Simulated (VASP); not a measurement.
# CaAs2Pd2 (I4/mmm) in VASP: further runs, part 2 of 2

VASP 6.6.1. The steps go on from the part before.

### Step 3. Single point, PBEsol (19.09 Å³/atom)

This run uses another cell than the first one, of 19.09 Å³/atom.

The input, INCAR:

```
SYSTEM = CaAs2Pd2
ALGO = Fast ; EDIFF = 1E-7
ENCUT = 520 ; GGA = PS
ISIF = 2 ; ISMEAR = 0
LASPH = .TRUE. ; LCHARG = .TRUE.
LELF = .TRUE. ; LREAL = .FALSE.
LVHAR = .TRUE. ; LWAVE = .FALSE.
NBANDS = 28 ; NELM = 80
PREC = Accurate ; SIGMA = 0.1
```

The input, KPOINTS:

```
k-points
0
G
  12 12 12
  0 0 0
```

The input, POSCAR:

```
CaAs2Pd2
1.0
   -2.1642865648      2.1642865648      5.0935353272
    2.1642865648     -2.1642865648      5.0935353272
    2.1642865648      2.1642865648     -5.0935353272
Ca As Pd
1 2 2
Direct
    0.0000000000      0.0000000000      0.0000000000
    0.3775039102      0.3775039102      0.0000000000
    0.6224960898      0.6224960898      0.0000000000
    0.7500000000      0.2500000000      0.5000000000
    0.2500000000      0.7500000000      0.5000000000
```

Potentials or basis: VASP PAW PBE potentials, release 64 (Ca_sv, As, Pd).

Command:

```bash
$ cat potpaw_PBE.64/Ca_sv/POTCAR potpaw_PBE.64/As/POTCAR potpaw_PBE.64/Pd/POTCAR > POTCAR
$ mpirun -np 1 vasp_std > vasp.out
```

OUTCAR:

```text
SYSTEM = CaAs2Pd2
   EDIFF = 1E-7
   ENCUT = 520
   GGA = PS
   ISIF = 2
   ISMEAR = 0
   LASPH = .TRUE.
   LREAL = .FALSE.
   NELM = 80
   PREC = Accurate

 ion  position               nearest neighbor table
   1  0.000  0.000  0.000-
   2  0.378  0.378  0.000-   3 2.50   4 2.52   5 2.52   5 2.52   4 2.52
   3  0.622  0.622  0.000-   2 2.50   4 2.52   5 2.52   4 2.52   5 2.52
   4  0.750  0.250  0.500-   2 2.52   3 2.52   2 2.52   3 2.52   5 3.06   5 3.06   5 3.06   5 3.06

   5  0.250  0.750  0.500-   2 2.52   3 2.52   2 2.52   3 2.52   4 3.06   4 3.06   4 3.06   4 3.06

  LATTYP: Found a body centered tetragonal cell.
 ALAT       =     4.3285731296
 C/A-ratio  =     2.3534477412

  Lattice vectors:

 A1 = (  -2.1642865648,   2.1642865648,   5.0935353272)
 A2 = (   2.1642865648,  -2.1642865648,   5.0935353272)
 A3 = (   2.1642865648,   2.1642865648,  -5.0935353272)

Analysis of symmetry for initial positions (statically):
=====================================================================
 Subroutine PRICEL returns:
 Original cell was already a primitive cell.

 Routine SETGRP: Setting up the symmetry group for a
 body centered tetragonal supercell.

 Subroutine GETGRP returns: Found 16 space group operations
 (whereof 16 operations were pure point group operations)
 out of a pool of 16 trial point group operations.

The static configuration has the point symmetry D_4h.

Analysis of symmetry for dynamics (positions and initial velocities):
=====================================================================
 Subroutine PRICEL returns:
 Original cell was already a primitive cell.

 Routine SETGRP: Setting up the symmetry group for a
 body centered tetragonal supercell.

 Subroutine GETGRP returns: Found 16 space group operations
 (whereof 16 operations were pure point group operations)
 out of a pool of 16 trial point group operations.

The dynamic configuration has the point symmetry D_4h.

[... 126 lines left out ...]
  Fermi-wavevector in a.u.,A,eV,Ry     =   1.225157  2.315212 20.422489  1.501011
  Thomas-Fermi vector in A             =   2.360206
   LORBIT       =      0    0 simple, 1 ext, 2 COOP (PROOUT), +10 PAW based schemes
   GGA     = PS    functional components
   LHFCALC =     F    Hartree Fock is set to
   AEXX    =    0.0000 exact exchange contribution
   IVDW    =     0    specifies the selected vdW correction
   LEPSILON=     F    determine dielectric tensor
   LRPA    =     F    only Hartree local field effects (RPA)
 non-spin polarized calculation
 RMM-DIIS sequential band-by-band and
 Gauss-broadening in eV      SIGMA  =   0.10
  energy-cutoff  :      520.00
  volume of cell :       95.44
 maximum number of plane-waves:      2616
 NGX is ok and might be reduce to    48
   NGX = 23   NGY = 23   NGZ = 23

 number of electron      40.0000001 magnetization

 Free energy of the ion-electron system (eV)
  ---------------------------------------------------
  ext. energy  EPLUGINS =         0.00000000
  ---------------------------------------------------
  free energy    TOTEN  =       -28.08208092 eV

  energy without entropy =      -28.07359022  energy(sigma->0) =      -28.07783557

 E-fermi :   6.7809     XC(G=0): -11.0564

 val. band max:        6.7727380583   @ k =  -0.4167   0.4167   0.1667
 cond. band min:       6.7828337957   @ k =  -0.4167   0.4167   0.3333
 fundamental gap:      0.0100957375
 Fermi energy:         6.7809173489

 k-point     1 :       0.0000    0.0000    0.0000
  band No.  band energies     occupation
      1     -34.2184      2.00000
      2     -15.3194      2.00000
      3     -15.3194      2.00000
      4     -15.3002      2.00000
      5      -6.3570      2.00000
      6      -3.7261      2.00000
[... 733 lines left out ...]
     27      11.0057      0.00000
     28      11.4786      0.00000

 [... further k-points ...]

------------------------ aborting loop because EDIFF is reached ----------------------------------------

  FORCE on cell =-STRESS in cart. coord.  units (eV):
  Direction    XX          YY          ZZ          XY          YZ          ZX
  --------------------------------------------------------------------------------------
  -------------------------------------------------------------------------------------
  Total       -1.4936520     -1.4936520     -1.4575249      0.0000000      0.0000000      0.0000000
  in kB      -25.0755902    -25.0755902    -24.4690843      0.0000000      0.0000000      0.0000000
  external PRESSURE =     -24.8734216 kB  Pullay stress =       0.0000000 kB

 VOLUME and BASIS-vectors are now :
 -----------------------------------------------------------------------------
  energy-cutoff  :      520.00
  volume of cell :       95.44
      direct lattice vectors                 reciprocal lattice vectors
    -2.164286565  2.164286565  5.093535327     0.000000000  0.231023012  0.098163646
     2.164286565 -2.164286565  5.093535327     0.231023012  0.000000000  0.098163646
     2.164286565  2.164286565 -5.093535327     0.231023012  0.231023012  0.000000000

 POSITION                                       TOTAL-FORCE (eV/Angst)
 -----------------------------------------------------------------------------------
      0.00000      0.00000      0.00000        -0.000000     -0.000000     -0.000000
      0.00000      0.00000      3.84566         0.000000      0.000000     -0.010467
      0.00000      0.00000      6.34141        -0.000000     -0.000000      0.010467
     -0.00000      2.16429      2.54677        -0.000000     -0.000000     -0.000000
      2.16429     -0.00000      2.54677        -0.000000     -0.000000     -0.000000
 -----------------------------------------------------------------------------------
    total drift:                                0.000000     -0.000000      0.000000

  FREE ENERGIE OF THE ION-ELECTRON SYSTEM (eV)
  ---------------------------------------------------
  free  energy   TOTEN  =       -28.0820809242 eV

  energy  without entropy=      -28.0735902192  energy(sigma->0) =      -28.07783557
```

Wall time 12 min (1 thread of Intel Xeon 6975P-C (Granite Rapids), shared host); peak memory 0.66 GiB.

What came out:

```yaml
Free_energy: -28.0821 eV
Pressure: -2.5 GPa
Largest_force: 0.010 eV/Å
Band_gap_on_the_k_mesh: zero (bands 20 and 21 overlap by 2.18 eV)
```

Forces on the atoms (eV/Å):
```
Ca   0.000  0.000  0.000
As   0.000  0.000 -0.010
As   0.000  0.000  0.010
Pd   0.000  0.000  0.000
Pd   0.000  0.000  0.000
```

Caveat: the PAW data sets were made with another functional, which shifts forces and pressure a little.

### Step 4. Single point, PBEsol (19.64 Å³/atom)

This run uses another cell than the first one, of 19.64 Å³/atom.

The input, INCAR:

```
SYSTEM = CaAs2Pd2
PREC = Accurate
ENCUT = 520
EDIFF = 1E-7
ISMEAR = 0
SIGMA = 0.1
LREAL = .FALSE.
LASPH = .TRUE.
NELM = 100
ALGO = Fast
ISIF = 2
LWAVE = .FALSE.
LCHARG = .TRUE.
GGA = PS
LELF = .TRUE.
LVHAR = .TRUE.
NBANDS = 28
```

The input, KPOINTS:

```
Automatic mesh
0
G
  12 12 12
  0 0 0
```

The input, POSCAR:

```
CaAs2Pd2
1.0
   -2.1882912995      2.1882912995      5.1275183458
    2.1882912995     -2.1882912995      5.1275183458
    2.1882912995      2.1882912995     -5.1275183458
Ca As Pd
1 2 2
Direct
    0.0000000000      0.0000000000      0.0000000000
    0.3760821818      0.3760821818      0.0000000000
    0.6239178182      0.6239178182      0.0000000000
    0.7500000000      0.2500000000      0.5000000000
    0.2500000000      0.7500000000      0.5000000000
```

Command:

```bash
$ cat potpaw_PBE.64/Ca_sv/POTCAR potpaw_PBE.64/As/POTCAR potpaw_PBE.64/Pd/POTCAR > POTCAR
$ mpirun -np 1 vasp_std > vasp.out
```

It took 15 min on 1 thread of Intel Xeon 6975P-C (Granite Rapids), shared host; peak memory 0.67 GiB.

It converged, with:

```
Free energy            : -28.0194 eV
Pressure               : -4.8 GPa
Largest force          : 0.008 eV/Å
Band gap on the k mesh : zero (bands 20 and 21 overlap by 2.17 eV)
```

Forces in eV/Å, atoms in the order of the input:
```
Ca   0.000  0.000  0.000
As   0.000  0.000 -0.008
As   0.000  0.000  0.008
Pd   0.000  0.000  0.000
Pd   0.000  0.000  0.000
```

Levels at points of the mesh, in eV from the Fermi level:
| k point | band 17 | band 18 | band 19 | band 20 | band 21 | band 22 | band 23 | band 24 |
| --- | --- | --- | --- | --- | --- | --- | --- | --- |
| (0.00, 0.00, 0.00) | -1.38 | -1.38 | -1.36 | 0.53 | 0.53 | 0.85 | 1.41 | 3.33 |
| (0.50, 0.00, 0.00) | -2.71 | -1.89 | -0.46 | 0.49 | 1.25 | 1.33 | 2.53 | 2.63 |
| (0.50, 0.50, 0.00) | -2.50 | -2.24 | -1.14 | -1.12 | -0.83 | 0.85 | 3.15 | 3.85 |
| (0.50, 0.50, 0.50) | -1.67 | -1.36 | -0.14 | 0.43 | 1.35 | 1.58 | 2.41 | 2.41 |

Caveat: the cell stands under tension; the PAW data sets were made with another functional, which shifts forces and pressure a little.

### Step 5. The runs side by side

| cell | gap on the mesh (eV) | pressure (GPa) | largest force (eV/Å) |
| --- | --- | --- | --- |
| a = 5.898 Å, angles 137.5, 137.5, 61.7°, 5 atoms, atomic positions A | none | 0.3 | 0.02 |
| a = 5.942 Å, angles 137.3, 137.3, 62.0°, 5 atoms, atomic positions B | none | -2.5 | 0.01 |
| a = 5.989 Å, angles 137.1, 137.1, 62.2°, 5 atoms, atomic positions C | none | -4.8 | 0.01 |

Alike in all rows: task single point; level PBEsol; potentials or basis VASP PAW PBE potentials, release 64 (Ca_sv, As, Pd); no spin polarisation; k mesh 12 × 12 × 12; cutoff (eV) 520; smearing gaussian 0.1 eV.

Caveats: the PAW data sets were made with another functional, which shifts forces and pressure a little; the cell stands under tension (at least some runs).

Total energies depend on the potentials used, so only differences within one code and one set of settings carry meaning.

The gap in the log of VASP goes by the Fermi energy; the results here count the filled bands.